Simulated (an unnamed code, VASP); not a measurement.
## Cross-check of InP between VASP and the unnamed code

Wanted: the spread between two codes on one cell, functional and k mesh. The structure shown is the end of the unnamed-code relaxation below.

Method: plane waves, with VASP 6.6.1 beside it; PBE, in the unnamed code.

## (1) The structure

Symmetry: Imm2, No. 44, orthorhombic system. The conventional cell has a = 4.172 Å, b = 4.215 Å, c = 5.990 Å, α = 90.00°, β = 90.00°, γ = 90.00°. Nearest to P lie 4 In at 2.57 to 2.58 Å. Nearest to In lie 4 P at 2.57 to 2.58 Å. Farther neighbours are not listed.

## (2) the unnamed code: relaxation, PBE

The unnamed code runs on its PAW soft_1 files.

This run makes the geometry at which the two programs are then compared.

Contents of input.yaml:

```yaml
crystal:
  lattice:
    - [-0.0148992992, 2.9649605435, 2.9798598427]
    - [2.9649605435, -0.0148992992, 2.9798598427]
    - [2.9500612443, 2.9500612443, 0.0]
  atoms:
    - { symbol: P, position: [0.75, 0.75, 0.75] }
    - { symbol: In, position: [0.0, 0.0, 0.0] }
  conventional_axes: [[0, 0, 1], [1, -1, 0], [1, 1, -1]]
kpoints:
  mp_grid: { grid: [20, 20, 20] }
hamiltonian:
  xc: pbe
  pseudopotentials: { kind: paw, paw: { folder: soft_1 } }
scf:
  occupations: { method: gaussian, width: 0.02 }
output:
  forces: true
  stress: true
  eigenvalues: true
relax:
  adjacent_minimum: "off"
  f_tol: 0.001
  max_steps: 60
  cell: { stress_tol: 0.01, fix: [a, angles] }
```

Launch:

```console
dft run input.yaml --threads 4 --pin off --max-ram 10240MiB --backend cpu --events-out ev --progress --plain --runs-dir out
```

Numbers of over 12 decimals in the logs are rounded to 6 here.

The log of the run:

```text
Engine: dft, aarch64-unknown-linux-gnu
Pseudopotentials: kind: paw
Pseudopotential: P, paw, valence charge 5, recommended cutoff 420 eV (normal), soft_1/P.paw
Pseudopotential: In, paw, valence charge 13, recommended cutoff 420 eV (normal), soft_1/In.paw
Functional definition: PBE
  parameter kappa = 0.804
  parameter beta = 0.066725
  exchange = pbe_x(kappa = kappa, mu = beta*pi^2/3)
  correlation = pbe_c(beta = beta)
Crystal: 2 atoms, lattice volume = 52.391 Å³
Basis set: ecut = 420 eV, 985 PW (Γ), exchange–correlation on 60×60×60 points (8 copies of the dense FFT grid, shifted against one another)
Bands: 13, of which v1, the nominal top of the filled ones, is band 9 counted from 1 (8 counted from 0)
Symmetry: 4 space group operations
Space group: Imm2 (ITA 44), of the structure as read, at distance tolerance 3.7e-5 Å
k-points: 1166 of 8000 (time reversal used)
Non-local potential: P, projectors of the file, l = 0: 2, l = 1: 2, l = 2: 1
Non-local potential: In, projectors of the file, l = 0: 2, l = 1: 2, l = 2: 2, l = 3: 1
PAW form: soft (Blöchl's): semilocal exchange-correlation on the pseudo side does not see the compensation charge
PAW one-centre angular grid: P, 110 points (default); XC on 64 Gauss nodes
PAW one-centre angular grid: In, 590 points (default); XC on 64 Gauss nodes
Initial density: superposition of atomic densities (chi_scale 0.1, normalization cell, long waves kept (reshape's long-wave potential 0.00 eV rms))
Initial wavefunctions: pseudopotential atomic-orbital guess
Functional: x = pbe(κ = 0.804, μ = 0.219515), c = pbe(β = 0.066725)
SCF iter   1: F=—  HF=-6354.285768 eV  |F-HF|=—  |Δ(HF+E_count)|=         —  Δρ=3.33e-2  dr2=8.43e-1  ethr=3.10e-3  ⟨swp⟩=6.6  Hψ=107013  notcnv=0
preconditioner: auto → none  [insulator: Δε(μ)=0.763 eV  Ē_g=14.340 eV  σ=0.020 eV  W_gap=1.00  n_scr=14 (ndim 8)  ℏωp=21.8 eV  f_vac=0.000  D(μ)=0.00/eV (n_scr^D=0)  ε∞_Penn≈3.3]
SCF iter   2: F=—  HF=-6354.084342 eV  |F-HF|=—  |Δ(HF+E_count)|=   2.01e-1  Δρ=1.55e-2  dr2=9.25e-2  ethr=3.10e-3  ⟨swp⟩=3.3  Hψ=36498  notcnv=0
SCF iter   3: F=—  HF=-6354.074753 eV  |F-HF|=—  |Δ(HF+E_count)|=   9.59e-3  Δρ=6.22e-3  dr2=1.52e-2  ethr=5.14e-4  ⟨swp⟩=2.5  Hψ=25756  notcnv=0
SCF iter   4: F=—  HF=-6354.074844 eV  |F-HF|=—  |Δ(HF+E_count)|=   9.08e-5  Δρ=9.90e-4  dr2=3.52e-4  ethr=8.44e-5  ⟨swp⟩=3.5  Hψ=31063  notcnv=0
SCF iter   5: F=—  HF=-6354.074766 eV  |F-HF|=—  |Δ(HF+E_count)|=   7.77e-5  Δρ=2.33e-4  dr2=1.32e-5  ethr=1.95e-6  ⟨swp⟩=2.0  Hψ=26626  notcnv=0
SCF iter   6: F=—  HF=-6354.074780 eV  |F-HF|=—  |Δ(HF+E_count)|=   1.35e-5  Δρ=2.91e-5  dr2=3.17e-7  ethr=7.33e-8  ⟨swp⟩=3.0  Hψ=25896  notcnv=0
SCF iter   7: F=-6354.074780 eV  HF=-6354.074780 eV  |F-HF|=4.88e-9  |Δ(HF+E_count)|=   1.43e-8  Δρ=4.81e-6  dr2=1.36e-8  ethr=5.56e-10  ⟨swp⟩=7.8  Hψ=82161  notcnv=0
SCF 1 converged in 7 iterations: F = -6354.074780 eV  dr2 = 1.36e-8
  greatest PAW one-centre occupation: 0.981 electrons in one spin orbital (limit 2), on the In atom at site 1 (counted from 0), in its partial waves of l = 2
relax step   1: F+E_penalty+E_count = -6354.07477995 eV  Δ(F+E_penalty+E_count) = +0.000e0 eV  max|allowed force component| = 7.275e-2 eV/Å  Δτ_max = 0.0000 Å  P = +0.626 GPa  Ω = 52.391 Å³  fix = [a, alpha, beta, gamma]  reactions: a +1.333 GPa  (7 SCF iters, dr2 threshold 1.00e-7 eV, accepted)
[...]
relax step   2: F+E_penalty+E_count = -6354.07548985 eV  Δ(F+E_penalty+E_count) = -7.099e-4 eV  max|allowed force component| = 7.687e-3 eV/Å  Δτ_max = 0.0059 Å  P = +0.237 GPa  Ω = 52.714 Å³  energy of the carried Pulay correction = -3.495e-5 eV  fix = [a, alpha, beta, gamma]  reactions: a +0.821 GPa  (4 SCF iters, dr2 threshold 2.00e-7 eV, accepted)
[...]
relax step   3: F+E_penalty+E_count = -6354.07551896 eV  Δ(F+E_penalty+E_count) = -2.911e-5 eV  max|allowed force component| = 1.924e-4 eV/Å  Δτ_max = 0.0010 Å  P = +0.285 GPa  Ω = 52.674 Å³  energy of the carried Pulay correction = -3.057e-5 eV  fix = [a, alpha, beta, gamma]  reactions: a +0.856 GPa  (4 SCF iters, dr2 threshold 2.04e-8 eV, accepted)
[...]
relax step   4: F+E_penalty+E_count = -6354.07554968 eV  Δ(F+E_penalty+E_count) = -3.073e-5 eV  max|allowed force component| = 2.022e-4 eV/Å  Δτ_max = 0.0000 Å  P = +0.285 GPa  Ω = 52.674 Å³  fix = [a, alpha, beta, gamma]  reactions: a +0.856 GPa  stress off target by 6.96e-3 GPa on what of the cell is left free  SCF on the basis re-selected at this cell (its energy is not comparable with the rows above)  (6 SCF iters)
basis re-selected at this cell: Δ(F+E_penalty+E_count) = -3.073e-5 eV, ΔP = +0.000 GPa vs the last step (what re-selecting the basis moved, of the pressure what is left beyond the Pulay correction that the steps carried, after the strain that the cell walked since its last selection, with what the two solves' SCF thresholds leave and, on support functions, any second-order correction that the steps lacked; it is no m [...]
SCF converged after 6 iterations
Free energy (F): -6354.075550 eV
Harris-Foulkes:  -6354.075550 eV  (|F-HF|=4.55e-12)
Internal energy: -6354.075550 eV  (E = F + TS)
E sigma→0 (E₀):  -6354.075550 eV
Fermi energy:    6.720246 eV
--- Per-component energies (eV) ---
  E_band       = -59.771867
  E_kinetic    = 286.294691
  E_local      = -1358.315623  (includes V_loc(G=0)·N_el)
  E_nonlocal   = 359.540541
  E_hartree    = 544.029657
  E_xc         = -214.891725
  E_vxc        = -149.209372  (∫ρ·V_xc dr)
  E_paw        = -4768.363232  (= ΣΔE_a)
  E_vpaw       = -286.141561  (= ΣTr[D̂ρ^β])
  E_aug_tail   = 0.000141  (compensation charges beyond the density's cutoff)
  E_ewald      = -1202.369999
  E_smearing   = -0.000000  (= −TS)
  E_closure    = 0.000000  (closes the sum)
  Σ components = -6354.075550   (vs F -6354.075550, Δ=0.00e0)
--- Forces (eV/Å), atoms counted from 1 ---
  atom   1  P     -0.00000000     0.00000000     0.00020221
  atom   2  In     0.00000000    -0.00000000    -0.00020220
  max |Σ_I F_I| component: 1.34e-8 eV/Å
--- Stress (GPa, compression-positive) ---
        0.424644       0.431601      -0.000000
        0.431601       0.424644      -0.000000
       -0.000000      -0.000000       0.004670
  P = ⅓ Tr σ = 0.2847 GPa (2.847 kbar)
--- Band table (eV; the first three rows and the last of 1166) ---
  k-point 0: bands = [... 5 lower, -4.7503, 6.4324, 6.4485, 6.5117, 6.9288, 10.4945, 10.5660, 10.6019]
  k-point 1: bands = [... 5 lower, -4.7232, 5.9979, 6.4184, 6.4301, 7.3317, 10.5429, 10.5813, 10.6302]
  k-point 2: bands = [... 5 lower, -4.6426, 5.3019, 6.3349, 6.3418, 7.7687, 10.6230, 10.6758, 10.7565]
  k-point 1165: bands = [... 5 lower, -2.5906, 0.8703, 4.2796, 4.3817, 8.3266, 8.8035, 15.3324, 15.7449]
--- Relaxed structure (3 steps of the walk, 3 accepted, 1 SCFs on fresh bases) ---
  F+E_penalty+E_count = -6354.07554968 eV   max|allowed force component| = 2.022e-4 eV/Å   (the final SCF, on the basis selected at the relaxed cell)
  cell:  # Å, volume = 52.6735 Å³
    - [-0.015308, 2.965369, 2.995135]
    - [2.965369, -0.015308, 2.995135]
    - [2.9500612443, 2.9500612443, 0.0]
  atoms:
    - { symbol: P, position: [0.749175, 0.749175, 0.750825] }
    - { symbol: In, position: [0.000825386, 0.000825386, -0.000825386] }
```

Run time: 100 s. Hardware: 4 threads of Arm Neoverse V1, shared host; peak memory 1.2 GiB.

Reading the cycles: dr2 is the Hartree energy of the density residual (eV), the measure of convergence; HF is the Harris–Foulkes estimate of the energy, which meets the free energy F at convergence.

## (3) VASP: single point, PBE, pair 1

The same cell, functional, mesh and smearing now go to VASP, with its own data sets.

Lines of VASP's logs that name or quote its potential files are left out.

Contents of INCAR:

```
SYSTEM = InP
PREC = Accurate
ENCUT = 500
EDIFF = 1E-06
NELM = 120
ISMEAR = 0
SIGMA = 0.02
LREAL = .FALSE.
ALGO = Normal
GGA = PE
NBANDS = 15
LORBIT = 11
LWAVE = .FALSE.
LCHARG = .FALSE.
ISIF = 2
LASPH = .TRUE.
GGA_COMPAT = .FALSE.
EFERMI = MIDGAP
KPAR = 2
```

Contents of POSCAR:

```
InP
1.0
   -0.0153081700      2.9653694143      2.9951352760
    2.9653694143     -0.0153081700      2.9951352760
    2.9500612443      2.9500612443      0.0000000000
P In
1 1
Direct
    0.7491746142      0.7491746142      0.7508253858
    0.0008253858      0.0008253858      0.9991746142
```

Contents of KPOINTS:

```
Automatic mesh
0
Gamma
20 20 20
0 0 0
```

Potentials, in the order of the species: P and In_d (PBE family, release 64).

Launch:

```console
mpirun -np 2 vasp_std
```

The log of the run:

```text
[banner, memory and clock lines left out]
running    2 mpi-ranks, on    1 nodes
 distrk:  each k-point on    1 cores,    2 groups
 distr:  one band on    1 cores,    1 groups

 POSCAR found type information on POSCAR P In
 POSCAR found :  2 types and       2 ions
 LDA part: xc-table for (Slater+PW92), standard interpolation
 POSCAR, INCAR and KPOINTS ok, starting setup
 FFT: planning ... GRIDC
 FFT: planning ... GRID_SOFT
 FFT: planning ... GRID
 WAVECAR not read
 entering main loop
       N       E                     dE             d eps       ncg     rms          rms(c)
DAV:   1     0.110972916315E+03    0.11097E+03   -0.82769E+03 35187   0.128E+03
DAV:   2    -0.106964231669E+01   -0.11204E+03   -0.10760E+03 37927   0.303E+02
DAV:   3    -0.859725432785E+01   -0.75276E+01   -0.74836E+01 45333   0.790E+01
DAV:   4    -0.879973272076E+01   -0.20248E+00   -0.20239E+00 44262   0.142E+01
DAV:   5    -0.880950726742E+01   -0.97745E-02   -0.97743E-02 53426   0.268E+00    0.529E+00
DAV:   6    -0.842983381025E+01    0.37967E+00   -0.64693E-01 55627   0.131E+01    0.321E+00
DAV:   7    -0.840581798346E+01    0.24016E-01   -0.15846E-01 49182   0.312E+00    0.121E+00
DAV:   8    -0.840635463993E+01   -0.53666E-03   -0.14151E-02 45378   0.149E+00    0.296E-01
DAV:   9    -0.840704752710E+01   -0.69289E-03   -0.15664E-03 45591   0.481E-01    0.163E-01
DAV:  10    -0.840715868332E+01   -0.11116E-03   -0.20626E-04 55356   0.143E-01    0.111E-01
DAV:  11    -0.840722794864E+01   -0.69265E-04   -0.70965E-05 41651   0.662E-02    0.179E-02
DAV:  12    -0.840723202606E+01   -0.40774E-05   -0.14335E-05 47713   0.566E-02    0.150E-02
DAV:  13    -0.840723235630E+01   -0.33024E-06   -0.95242E-07 31427   0.699E-03
   1 F= -.84072324E+01 E0= -.84072324E+01  d E =-.482079E-52
```

Hardware: 2 MPI ranks of Intel Xeon 6975P-C (Granite Rapids), shared host.

Parts of OUTCAR (step 3):

```text
ion  position               nearest neighbor table
   1  0.749  0.749  0.751-   2 2.57   2 2.57   2 2.58   2 2.58
   2  0.001  0.001  0.999-   1 2.57   1 2.57   1 2.58   1 2.58

  LATTYP: Found a body centered orthorhombic cell.
 ALAT       =     4.1720166215
 B/A-ratio  =     1.0103782049
 C/A-ratio  =     1.4358213534

 Subroutine GETGRP returns: Found  4 space group operations
 (whereof  4 operations were pure point group operations)

The static configuration has the point symmetry C_2v.

 Found   1166 irreducible k-points:

   k-points           NKPTS =   1166   k-points in BZ     NKDIM =   1166   number of bands    NBANDS=     15

   dimension x,y,z NGX =    32 NGY =   32 NGZ =   30
   dimension x,y,z NGXF=    64 NGYF=   64 NGZF=   60

   ENCUT  =  500.0 eV  36.75 Ry    6.06 a.u.   7.68  7.68  7.61*2*pi/ulx,y,z

   NELECT =      18.0000    total number of electrons

 k-points in reciprocal lattice and weights: Automatic mesh
   0.00000000  0.00000000  0.00000000       0.000
   0.05000000  0.00000000  0.00000000       0.001
   0.10000000  0.00000000  0.00000000       0.001
   0.15000000 -0.00000000  0.00000000       0.001
   0.20000000  0.00000000  0.00000000       0.001
   0.25000000  0.00000000  0.00000000       0.001
   0.30000000 -0.00000000  0.00000000       0.001
   0.35000000  0.00000000  0.00000000       0.001
   0.40000000 -0.00000000  0.00000000       0.001
[...]
0.25000000  0.25000000  0.50000000       0.000
  -0.25000000  0.25000000  0.50000000       0.000

 average (electrostatic) potential at core
       1 -83.1876       2 -96.0812

 E-fermi :   4.9578

 k-point     1 :       0.0000    0.0000    0.0000
  band No.  band energies     occupation
    ...
      5      -9.2669      2.00000
      6      -6.5124      2.00000
      7       4.6710      2.00000
      8       4.6868      2.00000
      9       4.7503      2.00000
     10       5.1653      0.00000
     11       8.7359      0.00000
     12       8.8075      0.00000
     13       8.8433      0.00000
     14      13.0760      0.00000
    ...

 k-point     2 :       0.0500    0.0000    0.0000
  band No.  band energies     occupation
    ...
      5      -9.2668      2.00000
      6      -6.4858      2.00000
      7       4.1984      2.00000
      8       4.6462      2.00000
      9       4.7208      2.00000
     10       5.5699      0.00000
     11       8.7489      0.00000
     12       8.8425      0.00000
     13       8.8896      0.00000
     14      13.2278      0.00000
    ...

 k-point     3 :       0.1000    0.0000    0.0000
  band No.  band energies     occupation
    ...
      5      -9.2668      2.00000
      6      -6.4067      2.00000
      7       3.4953      2.00000
      8       4.5619      2.00000
      9       4.6387      2.00000
     10       6.0227      0.00000
     11       8.8066      0.00000
     12       8.9627      0.00000
     13       9.0170      0.00000
     14      13.5371      0.00000
    ...

  Total        0.1200539      0.1200539     -0.0186318      0.1422521      0.0000000      0.0000000
  in kB        3.6516955      3.6516955     -0.5667264      4.3268987      0.0000000      0.0000000
  external PRESSURE =       2.2455549 kB  Pullay stress =       0.0000000 kB

  energy-cutoff  :      500.00
  volume of cell :       52.67
      direct lattice vectors                 reciprocal lattice vectors
    -0.015308170  2.965369414  2.995135276    -0.167747093  0.167747093  0.166937368
     2.965369414 -0.015308170  2.995135276     0.167747093 -0.167747093  0.166937368
     2.950061244  2.950061244  0.000000000     0.169488007  0.169488007 -0.166937368

 POSITION                                       TOTAL-FORCE (eV/Angst)
 -----------------------------------------------------------------------------------
      4.42509      4.42509      4.48776        -0.000000     -0.000000      0.000500
      2.95006      2.95006      0.00494         0.000000      0.000000     -0.000500
 -----------------------------------------------------------------------------------
    total drift:                               -0.000007     -0.000007      0.000112

  FREE ENERGIE OF THE ION-ELECTRON SYSTEM (eV)
  ---------------------------------------------------
  free  energy   TOTEN  =        -8.4072323563 eV

  energy  without entropy=       -8.4072323563  energy(sigma->0) =       -8.40723236

 total charge
# of ion       s       p       d       tot
------------------------------------------
    1        1.034   1.470   0.000   2.504
    2        0.826   0.721   9.894  11.441
--------------------------------------------------
tot          1.860   2.191   9.894  13.945

[... 3 further parts left out ...]
```

The run ends at a pressure of 0.22 GPa, with forces up to 5.0e-4 eV/Å.

## (4) Side by side

Known differences besides the potentials themselves: the cutoff is 420 eV in the unnamed code and 500 eV in VASP; the unnamed code's pressure holds a Pulay correction, VASP's none. Total energies have different zeros and are not compared.

The two programs side by side:

```csv
quantity,unnamed code,VASP,difference
pressure (GPa),0.28,0.22,+0.06
gap on the k mesh (eV),0.417,0.415,+0.002
```

A gap on the mesh is an upper bound, since the band edges may lie between its points.

## (5) the unnamed code: relaxation, PBE

This run makes the geometry at which the two programs are then compared. The cell compared in this pair holds 53.17 Å³, against 52.67 Å³ for the pair before.

The structure compared here is the end of the unnamed-code relaxation.

Edit input.yaml of step 2 so:

```diff
@@ -2,5 +2,5 @@
   lattice:
-    - [-0.0148992992, 2.9649605435, 2.9798598427]
-    - [2.9649605435, -0.0148992992, 2.9798598427]
-    - [2.9500612443, 2.9500612443, 0.0]
+    - [0.0148992992, 2.9947591419, 2.9798598427]
+    - [2.9947591419, 0.0148992992, 2.9798598427]
+    - [3.0096584411, 3.0096584411, 0.0]
   atoms:
```

Launch:

```console
dft run input.yaml --threads 4 --pin off --max-ram 10240MiB --backend cpu --events-out ev --progress --plain --runs-dir out
```

The log of the run:

```text
[...]
Crystal: 2 atoms, lattice volume = 53.449 Å³
Basis set: ecut = 420 eV, 1045 PW (Γ), exchange–correlation on 60×60×60 points (8 copies of the dense FFT grid, shifted against one another)
Bands: 13, of which v1, the nominal top of the filled ones, is band 9 counted from 1 (8 counted from 0)
Symmetry: 4 space group operations
[...]
k-points: 1166 of 8000 (time reversal used)
[...]
k-point 1165: bands = [... 5 lower, -2.6415, 0.8729, 4.1277, 4.2244, 8.1602, 8.5737, 15.2855, 15.5593]
--- Relaxed structure (3 steps of the walk, 3 accepted, 1 SCFs on fresh bases) ---
[...]
cell:  # Å, volume = 53.1701 Å³
    - [0.015160, 2.994498, 2.964837]
    - [2.994498, 0.015160, 2.964837]
    - [3.0096584411, 3.0096584411, 0.0]
  atoms:
    - { symbol: P, position: [0.750805, 0.750805, 0.749195] }
    - { symbol: In, position: [-0.000804936, -0.000804936, 0.000804936] }
[key lines of the parts left out:]
SCF converged after 7 iterations
Free energy (F): -6354.075616 eV
Fermi energy:    6.572381 eV
P = ⅓ Tr σ = -0.2730 GPa (-2.730 kbar)
```

Wall time 1.8 min (4 threads of Arm Neoverse V1, shared host); peak memory 1.2 GiB.

## (6) VASP: single point, PBE, pair 2

The same cell, functional, mesh and smearing now go to VASP, with its own data sets.

INCAR is that of step 3.

Contents of POSCAR:

```
InP
1.0
    0.0151600708      2.9944983703      2.9648368327
    2.9944983703      0.0151600708      2.9648368327
    3.0096584411      3.0096584411      0.0000000000
P In
1 1
Direct
    0.7508049357      0.7508049357      0.7491950643
    0.9991950643      0.9991950643      0.0008049357
```

KPOINTS is that of step 3.

Launch:

```console
mpirun -np 2 vasp_std
```

The log of the run:

```text
[... set-up lines as in an earlier step ...]
 entering main loop
       N       E                     dE             d eps       ncg     rms          rms(c)
DAV:   1     0.111223629135E+03    0.11122E+03   -0.82554E+03 35150   0.127E+03
DAV:   2    -0.106883859398E+01   -0.11229E+03   -0.10792E+03 37941   0.302E+02
DAV:   3    -0.859258945852E+01   -0.75238E+01   -0.74787E+01 45256   0.790E+01
DAV:   4    -0.879634956862E+01   -0.20376E+00   -0.20368E+00 44616   0.143E+01
[...]
DAV:  11    -0.840726909700E+01   -0.69966E-04   -0.71096E-05 41896   0.649E-02    0.172E-02
DAV:  12    -0.840727336484E+01   -0.42678E-05   -0.14364E-05 47573   0.564E-02    0.147E-02
DAV:  13    -0.840727371382E+01   -0.34899E-06   -0.95184E-07 31595   0.697E-03
   1 F= -.84072737E+01 E0= -.84072737E+01  d E =-.322086E-45
```

(Part 1 of 2 ends here.)

[Lines on the potential files, build, host, timing and source positions are cut from VASP's logs without a mark.]

[Logs are printed without paths, hosts, clocks, repeated set-up lines and the standing remarks that a program may print on its own settings, such as how far it seeks lower states.]

[Hosts, paths, dates, database ids (printed as entryN), source tags and the programs' standing remarks are cut or masked in the printed files.]

[VASP runs that did not converge can be left out without a line of their own.]
